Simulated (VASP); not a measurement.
# Dielectric function of NaScSe2, part 2 of 3

Aim: the dielectric function of NaScSe2 for independent particles, and its static limit with local fields. The cell has space group R-3m. The start is a cell from a database of measured crystal structures.

VASP 6.6.1, plane waves and PAW; the level of theory is named at each step.

So far. Step 2 (Ground state): The cell has a gap of 1.29 eV on this mesh. Spin-orbit coupling is left out, which can shift or reorder these edges. Forces of up to 0.083 eV/Å remain in these settings.

**4. Static response with local fields**

Level of this step: PBE; plane waves and PAW (Se, Sc_sv, Na_pv) (VASP).

Perturbation theory (LEPSILON) gives the dielectric tensor with local fields, and the Born charges.

The input, INCAR:

```
SYSTEM = NaScSe2
PREC = Accurate
ENCUT = 400
EDIFF = 1E-08
NELM = 100
ISMEAR = 0
SIGMA = 0.01
LREAL = .FALSE.
ALGO = Normal
GGA = PE
NBANDS = 21
LASPH = .TRUE.
LWAVE = .FALSE.
LCHARG = .FALSE.
KPAR = 4
LEPSILON = .TRUE.
```

The input, POSCAR:

```
NaScSe2
1.0
    1.9595499654      1.1313467000      6.9026700000
   -1.9595499654      1.1313467000      6.9026700000
    0.0000000000     -2.2626934000      6.9026700000
Se Sc Na
2 1 1
Direct
    0.7604200000      0.7604200000      0.7604200000
    0.2395800000      0.2395800000      0.2395800000
    0.5000000000      0.5000000000      0.5000000000
    0.0000000000      0.0000000000      0.0000000000
```

The input, KPOINTS:

```
Automatic mesh
0
Gamma
9 9 9
0 0 0
```

PAW data sets: Se, Sc_sv and Na_pv (PBE family, release 64).

Command:

```console
$ mpirun -np 4 vasp_std
```

The program printed:

```text
[... set-up lines as in an earlier step ...]
 entering main loop
       N       E                     dE             d eps       ncg     rms          rms(c)
DAV:   1     0.296509040425E+03    0.29651E+03   -0.12642E+04  3826   0.117E+03
DAV:   2     0.615040494214E+01   -0.29036E+03   -0.28227E+03  3746   0.403E+02
DAV:   3    -0.223311834823E+02   -0.28482E+02   -0.27346E+02  5347   0.120E+02
DAV:   4    -0.232798801752E+02   -0.94870E+00   -0.94711E+00  4929   0.228E+01
DAV:   5    -0.233025522344E+02   -0.22672E-01   -0.22667E-01  5129   0.400E+00    0.835E+00
DAV:   6    -0.209687924247E+02    0.23338E+01   -0.56948E+00  5068   0.225E+01    0.334E+00
DAV:   7    -0.209190833790E+02    0.49709E-01   -0.38120E-01  4789   0.378E+00    0.195E+00
DAV:   8    -0.209060680583E+02    0.13015E-01   -0.14008E-01  4446   0.197E+00    0.302E-01
DAV:   9    -0.209056552280E+02    0.41283E-03   -0.21309E-02  4861   0.122E+00    0.224E-01
DAV:  10    -0.209055255770E+02    0.12965E-03   -0.33263E-03  5036   0.720E-01    0.122E-01
DAV:  11    -0.209054632041E+02    0.62373E-04   -0.12626E-03  4940   0.417E-01    0.578E-02
DAV:  12    -0.209054364081E+02    0.26796E-04   -0.19520E-04  5182   0.154E-01    0.238E-02
DAV:  13    -0.209054504359E+02   -0.14028E-04   -0.38889E-05  4866   0.444E-02    0.102E-02
DAV:  14    -0.209054484244E+02    0.20116E-05   -0.95956E-06  5051   0.397E-02    0.201E-03
DAV:  15    -0.209054483714E+02    0.53004E-07   -0.74196E-07  4847   0.682E-03    0.159E-03
DAV:  16    -0.209054484652E+02   -0.93858E-07   -0.67725E-08  5060   0.302E-03    0.752E-04
DAV:  17    -0.209054484929E+02   -0.27628E-07   -0.16327E-08  4165   0.150E-03    0.267E-04
DAV:  18    -0.209054485034E+02   -0.10525E-07   -0.28453E-09  2810   0.537E-04    0.100E-04
DAV:  19    -0.209054485030E+02    0.35152E-09   -0.97699E-10  2520   0.445E-04
   1 F= -.20905449E+02 E0= -.20905449E+02  d E =-.136037E-30
 Linear response reoptimize wavefunctions to high precision
DAV:   1    -0.209054485002E+02    0.27972E-08   -0.38532E-10  2665   0.161E-04
DAV:   2    -0.209054485003E+02   -0.60481E-10   -0.98481E-11  2390   0.141E-04
 Linear response G [H, r] |phi>, progress :
  Direction:   1
       N       E                     dE             d eps       ncg     rms
RMM:   1    -0.122364886591E+03   -0.12236E+03   -0.10882E+04  4516   0.166E+03
RMM:   2    -0.134153987194E+03   -0.11789E+02   -0.95064E+01  6156   0.715E+01
RMM:   3    -0.140322075682E+03   -0.61681E+01   -0.26492E+01  6876   0.268E+01
RMM:   4    -0.140774392362E+03   -0.45232E+00   -0.25801E+00  7597   0.914E+00
RMM:   5    -0.140812865871E+03   -0.38474E-01   -0.29022E-01  7642   0.270E+00
RMM:   6    -0.140817158007E+03   -0.42921E-02   -0.38233E-02  7652   0.101E+00
RMM:   7    -0.140817845856E+03   -0.68785E-03   -0.67742E-03  7693   0.362E-01
RMM:   8    -0.140817930464E+03   -0.84608E-04   -0.10857E-03  7798   0.134E-01
RMM:   9    -0.140817951648E+03   -0.21184E-04   -0.28907E-04  7618   0.516E-02
RMM:  10    -0.140817955030E+03   -0.33824E-05   -0.10252E-04  7592   0.223E-02
RMM:  11    -0.140817956090E+03   -0.10600E-05   -0.67547E-05  7418   0.997E-03
RMM:  12    -0.140817955912E+03    0.17808E-06   -0.55573E-05  7211   0.530E-03
RMM:  13    -0.140817956185E+03   -0.27218E-06   -0.56639E-05  6800   0.340E-03
RMM:  14    -0.140817955977E+03    0.20730E-06   -0.53690E-05  6211   0.265E-03
RMM:  15    -0.140817956194E+03   -0.21639E-06   -0.55507E-05  5749   0.229E-03
RMM:  16    -0.140817956098E+03    0.95862E-07   -0.51516E-05  5422   0.217E-03
RMM:  17    -0.140817956273E+03   -0.17529E-06   -0.46758E-05  5222   0.209E-03
RMM:  18    -0.140817955998E+03    0.27536E-06   -0.43355E-05  5040   0.208E-03
RMM:  19    -0.140817956202E+03   -0.20441E-06   -0.33314E-05  4962   0.204E-03
 Linear response G [H, r] |phi>, progress :
  Direction:   2
       N       E                     dE             d eps       ncg     rms
RMM:   1    -0.121896841351E+03   -0.12190E+03   -0.10886E+04  4534   0.166E+03
RMM:   2    -0.132406649946E+03   -0.10510E+02   -0.92293E+01  6156   0.702E+01
RMM:   3    -0.137905502266E+03   -0.54989E+01   -0.23069E+01  6907   0.265E+01
RMM:   4    -0.138247475189E+03   -0.34197E+00   -0.20101E+00  7591   0.902E+00
RMM:   5    -0.138281439711E+03   -0.33965E-01   -0.23702E-01  7591   0.275E+00
RMM:   6    -0.138285404603E+03   -0.39649E-02   -0.29136E-02  7708   0.989E-01
RMM:   7    -0.138285888876E+03   -0.48427E-03   -0.49545E-03  7684   0.359E-01
RMM:   8    -0.138285967848E+03   -0.78972E-04   -0.86771E-04  7795   0.136E-01
RMM:   9    -0.138285983215E+03   -0.15367E-04   -0.17787E-04  7640   0.537E-02
RMM:  10    -0.138285986872E+03   -0.36567E-05   -0.53571E-05  7650   0.220E-02
RMM:  11    -0.138285987602E+03   -0.72974E-06   -0.24391E-05  7488   0.101E-02
RMM:  12    -0.138285987751E+03   -0.14883E-06   -0.17718E-05  7308   0.530E-03
RMM:  13    -0.138285987740E+03    0.10666E-07   -0.15590E-05  6851   0.333E-03
RMM:  14    -0.138285987700E+03    0.40101E-07   -0.14841E-05  6326   0.252E-03
RMM:  15    -0.138285987718E+03   -0.18493E-07   -0.14667E-05  5737   0.216E-03
RMM:  16    -0.138285987781E+03   -0.63079E-07   -0.15513E-05  5448   0.202E-03
RMM:  17    -0.138285987728E+03    0.53373E-07   -0.15196E-05  5175   0.195E-03
RMM:  18    -0.138285987773E+03   -0.45366E-07   -0.15511E-05  4986   0.192E-03
RMM:  19    -0.138285987697E+03    0.76600E-07   -0.15431E-05  4813   0.191E-03
 Linear response G [H, r] |phi>, progress :
  Direction:   3
       N       E                     dE             d eps       ncg     rms
RMM:   1    -0.124518402006E+03   -0.12452E+03   -0.10881E+04  4525   0.166E+03
RMM:   2    -0.135656414298E+03   -0.11138E+02   -0.10545E+02  6212   0.679E+01
RMM:   3    -0.139168867551E+03   -0.35125E+01   -0.18474E+01  6899   0.246E+01
RMM:   4    -0.139388323628E+03   -0.21946E+00   -0.15454E+00  7395   0.855E+00
RMM:   5    -0.139419938943E+03   -0.31615E-01   -0.18646E-01  7485   0.283E+00
RMM:   6    -0.139422965731E+03   -0.30268E-02   -0.22241E-02  7614   0.102E+00
RMM:   7    -0.139423323585E+03   -0.35785E-03   -0.36801E-03  7583   0.370E-01
RMM:   8    -0.139423373731E+03   -0.50145E-04   -0.51409E-04  7613   0.140E-01
RMM:   9    -0.139423383530E+03   -0.97990E-05   -0.95717E-05  7576   0.557E-02
RMM:  10    -0.139423385219E+03   -0.16887E-05   -0.31814E-05  7501   0.230E-02
RMM:  11    -0.139423385606E+03   -0.38735E-06   -0.23325E-05  7358   0.101E-02
RMM:  12    -0.139423385647E+03   -0.40881E-07   -0.21613E-05  7100   0.521E-03
RMM:  13    -0.139423385559E+03    0.88043E-07   -0.20322E-05  6563   0.314E-03
RMM:  14    -0.139423385567E+03   -0.79598E-08   -0.20327E-05  6042   0.236E-03
[...]
RMM:  11    -0.185469948083E+01   -0.46638E-07   -0.39154E-07  5509   0.609E-04
RMM:  12    -0.185469949058E+01   -0.97433E-08   -0.31332E-07  4734   0.320E-04
RMM:  13    -0.185469949004E+01    0.53894E-09   -0.26506E-07  4085   0.240E-04
RMM:  14    -0.185469948539E+01    0.46471E-08   -0.21157E-07  3611   0.211E-04
RMM:  15    -0.185469948472E+01    0.66875E-09   -0.20560E-07  3336   0.201E-04
RMM:  16    -0.185469948506E+01   -0.33764E-09   -0.23600E-07  3154   0.201E-04
RMM:  17    -0.185469948408E+01    0.98284E-09   -0.19730E-07  2955   0.200E-04
 change of polarisation eV/A/(eV/A) component  2 :    -0.594     3.709    -0.096
 dielectric tensor                  component  2 :    -1.171     8.311    -0.189
 Linear response to external field (no local field effect), progress :
  Direction:   3
       N       E                     dE             d eps       ncg     rms          rms(c)
RMM:   1    -0.583301754573E+00   -0.58330E+00   -0.82301E-01  3906   0.414E+01
RMM:   2    -0.115777723132E+01   -0.57448E+00    0.16236E+00  5051   0.747E+00
RMM:   3    -0.143739704362E+01   -0.27962E+00   -0.24316E-01  5576   0.308E+00
RMM:   4    -0.148854360264E+01   -0.51147E-01   -0.10053E-01  6677   0.109E+00
RMM:   5    -0.149089734683E+01   -0.23537E-02   -0.63428E-03  7151   0.387E-01
RMM:   6    -0.149125007940E+01   -0.35273E-03   -0.98313E-04  7208   0.130E-01
RMM:   7    -0.149129348574E+01   -0.43406E-04   -0.13554E-04  7116   0.386E-02
RMM:   8    -0.149129745403E+01   -0.39683E-05   -0.15499E-05  6972   0.126E-02
RMM:   9    -0.149129783230E+01   -0.37827E-06   -0.19448E-06  6789   0.408E-03
RMM:  10    -0.149129787515E+01   -0.42850E-07   -0.74944E-07  6281   0.141E-03
RMM:  11    -0.149129788320E+01   -0.80519E-08   -0.58418E-07  5409   0.664E-04
RMM:  12    -0.149129788540E+01   -0.21973E-08   -0.57042E-07  4598   0.344E-04
RMM:  13    -0.149129788477E+01    0.62893E-09   -0.56831E-07  3989   0.259E-04
RMM:  14    -0.149129788424E+01    0.52939E-09   -0.55584E-07  3637   0.220E-04
RMM:  15    -0.149129788357E+01    0.67164E-09   -0.54780E-07  3321   0.214E-04
RMM:  16    -0.149129788410E+01   -0.53019E-09   -0.55903E-07  3112   0.208E-04
RMM:  17    -0.149129788301E+01    0.10893E-08   -0.54600E-07  2874   0.212E-04
 change of polarisation eV/A/(eV/A) component  3 :    -0.349    -0.096     2.983
 dielectric tensor                  component  3 :    -0.688    -0.189     6.878
 Linear response to external field, progress :
  Direction:   1
       N       E                     dE             d eps       ncg     rms          rms(c)
RMM:   1    -0.663032484201E+00   -0.66303E+00   -0.14664E+00  8980   0.439E+01
RMM:   2    -0.149478478403E+01   -0.83175E+00    0.27577E+00 10994   0.829E+00    0.162E+00
RMM:   3    -0.175270046168E+01   -0.25792E+00    0.62015E-01 11345   0.415E+00    0.108E+00
RMM:   4    -0.200493852850E+01   -0.25224E+00   -0.34136E-01 13515   0.340E+00    0.387E-01
RMM:   5    -0.196160838246E+01    0.43330E-01   -0.47872E-02 15332   0.121E+00    0.246E-01
RMM:   6    -0.199951335033E+01   -0.37905E-01   -0.77774E-03 16942   0.508E-01    0.427E-02
RMM:   7    -0.200118798683E+01   -0.16746E-02   -0.95557E-04 17830   0.153E-01    0.360E-02
RMM:   8    -0.200501717033E+01   -0.38292E-02   -0.27526E-04 15693   0.106E-01    0.161E-02
RMM:   9    -0.200607542980E+01   -0.10583E-02   -0.33150E-05 17325   0.372E-02    0.635E-03
RMM:  10    -0.200565477274E+01    0.42066E-03   -0.11030E-05 16522   0.173E-02    0.759E-04
RMM:  11    -0.200573593213E+01   -0.81159E-04   -0.22867E-06 18145   0.619E-03    0.165E-03
RMM:  12    -0.200569882392E+01    0.37108E-04   -0.78498E-07 16057   0.331E-03    0.320E-04
RMM:  13    -0.200570689877E+01   -0.80748E-05   -0.43427E-07 17817   0.123E-03    0.118E-04
RMM:  14    -0.200570579036E+01    0.11084E-05   -0.37959E-07 16096   0.547E-04    0.455E-05
RMM:  15    -0.200570656630E+01   -0.77594E-06   -0.40651E-07 14668   0.355E-04    0.186E-05
RMM:  16    -0.200570905525E+01   -0.24889E-05   -0.40826E-07  9515   0.266E-04    0.537E-06
 change of polarisation eV/A/(eV/A) component  1 :     3.670    -0.082    -0.171
 dielectric tensor                  component  1 :     8.234    -0.162    -0.337
 Linear response to external field, progress :
  Direction:   2
       N       E                     dE             d eps       ncg     rms          rms(c)
RMM:   1    -0.660161679192E+00   -0.66016E+00   -0.14377E+00  9021   0.439E+01
RMM:   2    -0.149478162457E+01   -0.83462E+00    0.27354E+00 11091   0.827E+00    0.162E+00
RMM:   3    -0.175057953602E+01   -0.25580E+00    0.64883E-01 11481   0.411E+00    0.108E+00
RMM:   4    -0.200372958687E+01   -0.25315E+00   -0.34319E-01 13727   0.339E+00    0.381E-01
RMM:   5    -0.196173304600E+01    0.41997E-01   -0.45898E-02 15458   0.120E+00    0.244E-01
RMM:   6    -0.199974181966E+01   -0.38009E-01   -0.77892E-03 17008   0.515E-01    0.423E-02
RMM:   7    -0.200122167007E+01   -0.14799E-02   -0.97825E-04 17866   0.157E-01    0.362E-02
RMM:   8    -0.200488343055E+01   -0.36618E-02   -0.27631E-04 15808   0.109E-01    0.164E-02
RMM:   9    -0.200613771037E+01   -0.12543E-02   -0.34220E-05 17592   0.382E-02    0.707E-03
RMM:  10    -0.200567500701E+01    0.46270E-03   -0.11346E-05 16548   0.180E-02    0.922E-04
RMM:  11    -0.200572842419E+01   -0.53417E-04   -0.32858E-06 18152   0.716E-03    0.195E-03
RMM:  12    -0.200570220155E+01    0.26223E-04   -0.11309E-06 16066   0.405E-03    0.343E-04
RMM:  13    -0.200571645231E+01   -0.14251E-04   -0.50676E-07 18014   0.148E-03    0.263E-04
RMM:  14    -0.200570712800E+01    0.93243E-05   -0.38586E-07 16090   0.739E-04    0.460E-05
RMM:  15    -0.200570689339E+01    0.23461E-06   -0.39704E-07 15473   0.391E-04    0.119E-05
RMM:  16    -0.200570902271E+01   -0.21293E-05   -0.33429E-07 10702   0.265E-04    0.385E-06
 change of polarisation eV/A/(eV/A) component  2 :    -0.082     3.670     0.000
 dielectric tensor                  component  2 :    -0.161     8.234     0.000
 Linear response to external field, progress :
  Direction:   3
       N       E                     dE             d eps       ncg     rms          rms(c)
RMM:   1    -0.583301754573E+00   -0.58330E+00   -0.82301E-01  3906   0.414E+01
RMM:   2    -0.115777730843E+01   -0.57448E+00    0.16236E+00  5052   0.747E+00    0.176E+00
RMM:   3    -0.115966906687E+01   -0.18918E-02   -0.45152E-01  5192   0.399E+00    0.962E-01
RMM:   4    -0.115823432084E+01    0.14347E-02   -0.40356E-01  6537   0.251E+00    0.494E-01
RMM:   5    -0.117800789044E+01   -0.19774E-01   -0.32954E-02  6933   0.105E+00    0.207E-01
RMM:   6    -0.120974765509E+01   -0.31740E-01   -0.14776E-02  6654   0.525E-01    0.991E-02
RMM:   7    -0.120573436977E+01    0.40133E-02   -0.22388E-03  7351   0.179E-01    0.617E-02
RMM:   8    -0.120882857280E+01   -0.30942E-02   -0.95488E-04  6817   0.126E-01    0.230E-02
RMM:   9    -0.121031412302E+01   -0.14856E-02   -0.26963E-05  6489   0.569E-02    0.166E-02
RMM:  10    -0.121055519840E+01   -0.24108E-03    0.45553E-05  7098   0.266E-02    0.902E-03
RMM:  11    -0.121053244734E+01    0.22751E-04   -0.75689E-05  6672   0.122E-02    0.220E-03
RMM:  12    -0.121053272734E+01   -0.28000E-06   -0.44491E-05  7712   0.421E-03    0.208E-03
RMM:  13    -0.121052430012E+01    0.84272E-05    0.57292E-07  6810   0.174E-03    0.296E-04
RMM:  14    -0.121054174801E+01   -0.17448E-04   -0.12590E-05  7406   0.757E-04    0.312E-04
RMM:  15    -0.121054309006E+01   -0.13421E-05    0.22467E-06  6354   0.327E-04    0.252E-04
RMM:  16    -0.121054674717E+01   -0.36571E-05    0.54003E-06  6195   0.443E-04    0.551E-05
RMM:  17    -0.121054641377E+01    0.33340E-06    0.57625E-06  5603   0.266E-04    0.306E-05
RMM:  18    -0.121054672602E+01   -0.31225E-06    0.21092E-06  3376   0.214E-04    0.222E-05
RMM:  19    -0.121054678210E+01   -0.56073E-07    0.98048E-08  3032   0.208E-04    0.130E-05
RMM:  20    -0.121054654001E+01    0.24209E-06    0.14655E-06  3115   0.211E-04    0.576E-06
 change of polarisation eV/A/(eV/A) component  3 :    -0.272    -0.109     2.168
 dielectric tensor                  component  3 :    -0.536    -0.215     5.272
 Born effective charges drift removed
```

It took 28 min on 4 MPI ranks of Intel Xeon Platinum 8259CL at 2.50GHz (Skylake/Cascade Lake), shared host; peak memory 3.5 GiB.

Parts of OUTCAR (step 4):

```text
The static configuration has the point symmetry D_3d.

 Found     85 irreducible k-points:

   k-points           NKPTS =     85   k-points in BZ     NKDIM =     85   number of bands    NBANDS=     21

   NELECT =      30.0000    total number of electrons

  Total        0.5888328      0.5888328      0.6147928      0.0000000     -0.0000000      0.0000000
  in kB       10.2750082     10.2750082     10.7280040      0.0000000     -0.0000000      0.0000000
  external PRESSURE =      10.4260068 kB  Pullay stress =       0.0000000 kB

 POSITION                                       TOTAL-FORCE (eV/Angst)
 -----------------------------------------------------------------------------------
      0.00000      0.00000     15.74678         0.000000      0.000000     -0.084350
      0.00000      0.00000      4.96123         0.000000     -0.000000      0.084350
      0.00000      0.00000     10.35400        -0.000000     -0.000000      0.000000
      0.00000      0.00000      0.00000         0.000000     -0.000000      0.000000
 -----------------------------------------------------------------------------------
    total drift:                               -0.000000     -0.000000     -0.000000

 MACROSCOPIC STATIC DIELECTRIC TENSOR (including local field effects in DFT)
 ------------------------------------------------------
           8.233630     0.000000     0.000000
          -0.000000     8.233630     0.000000
          -0.000000    -0.000000     5.272302
 ------------------------------------------------------

 PIEZOELECTRIC TENSOR (including local field effects)  for field in x, y, z        (C/m^2)
          XX          YY          ZZ          XY          YZ          ZX
  --------------------------------------------------------------------------------
  x     0.00000     0.00000     0.00000     0.00000     0.00000     0.00000
  y     0.00000     0.00000     0.00000     0.00000     0.00000     0.00000
  z     0.00000     0.00000     0.00000     0.00000     0.00000     0.00000

 BORN EFFECTIVE CHARGES (including local field effects) (in |e|, cummulative output)
 ---------------------------------------------------------------------------------
 ion    1
    1    -2.83558     0.00000     0.00000
    2     0.00000    -2.83558     0.00000
    3     0.00000     0.00000    -1.68363
 ion    2
    1    -2.83558     0.00000     0.00000
    2     0.00000    -2.83558     0.00000
    3     0.00000     0.00000    -1.68363
 ion    3
    1     4.60257     0.00000     0.00000
    2     0.00000     4.60257    -0.00000
    3     0.00000    -0.00000     1.54154
 ion    4
    1     1.06859     0.00000     0.00000
    2     0.00000     1.06859     0.00000
    3     0.00000     0.00000     1.82573

[... 7 parts as in an earlier step ...]

[... 1 further part left out ...]
```

Energies printed during the response cycles are not total energies of the cell. The dielectric response converges more slowly with the mesh than energies do, so tensor and charges may still move on a finer one.

This step gave:

* Fermi energy: 2.762 eV
* pressure: 1.043 GPa

Electronic dielectric tensor with local fields:

```
8.23 0.00 0.00
0.00 8.23 0.00
0.00 0.00 5.27
```

Born effective charge (e), principal values of the symmetric part by kind of site:

| atom | atoms with these values | low | middle | high | mean |
| --- | --- | --- | --- | --- | --- |
| Se1 | 2 | -2.84 | -2.84 | -1.68 | -2.45 |
| Sc3 | 1 | 1.54 | 4.60 | 4.60 | 3.58 |
| Na4 | 1 | 1.07 | 1.07 | 1.83 | 1.32 |

In full for Sc3:

```
4.60 0.00 0.00
0.00 4.60 0.00
0.00 0.00 1.54
```

The mean electronic (clamped-ion) dielectric constant is 7.25.

[end of part 2 of 3]

[Lines on the potential files, build, host, timing and source positions are cut from VASP's logs without a mark.]

[Logs are printed without paths, hosts, clocks, repeated set-up lines and the standing remarks that a program may print on its own settings, such as how far it seeks lower states.]

[Hosts, paths, dates, database ids (printed as entryN), source tags and the programs' standing remarks are cut or masked in the printed files.]
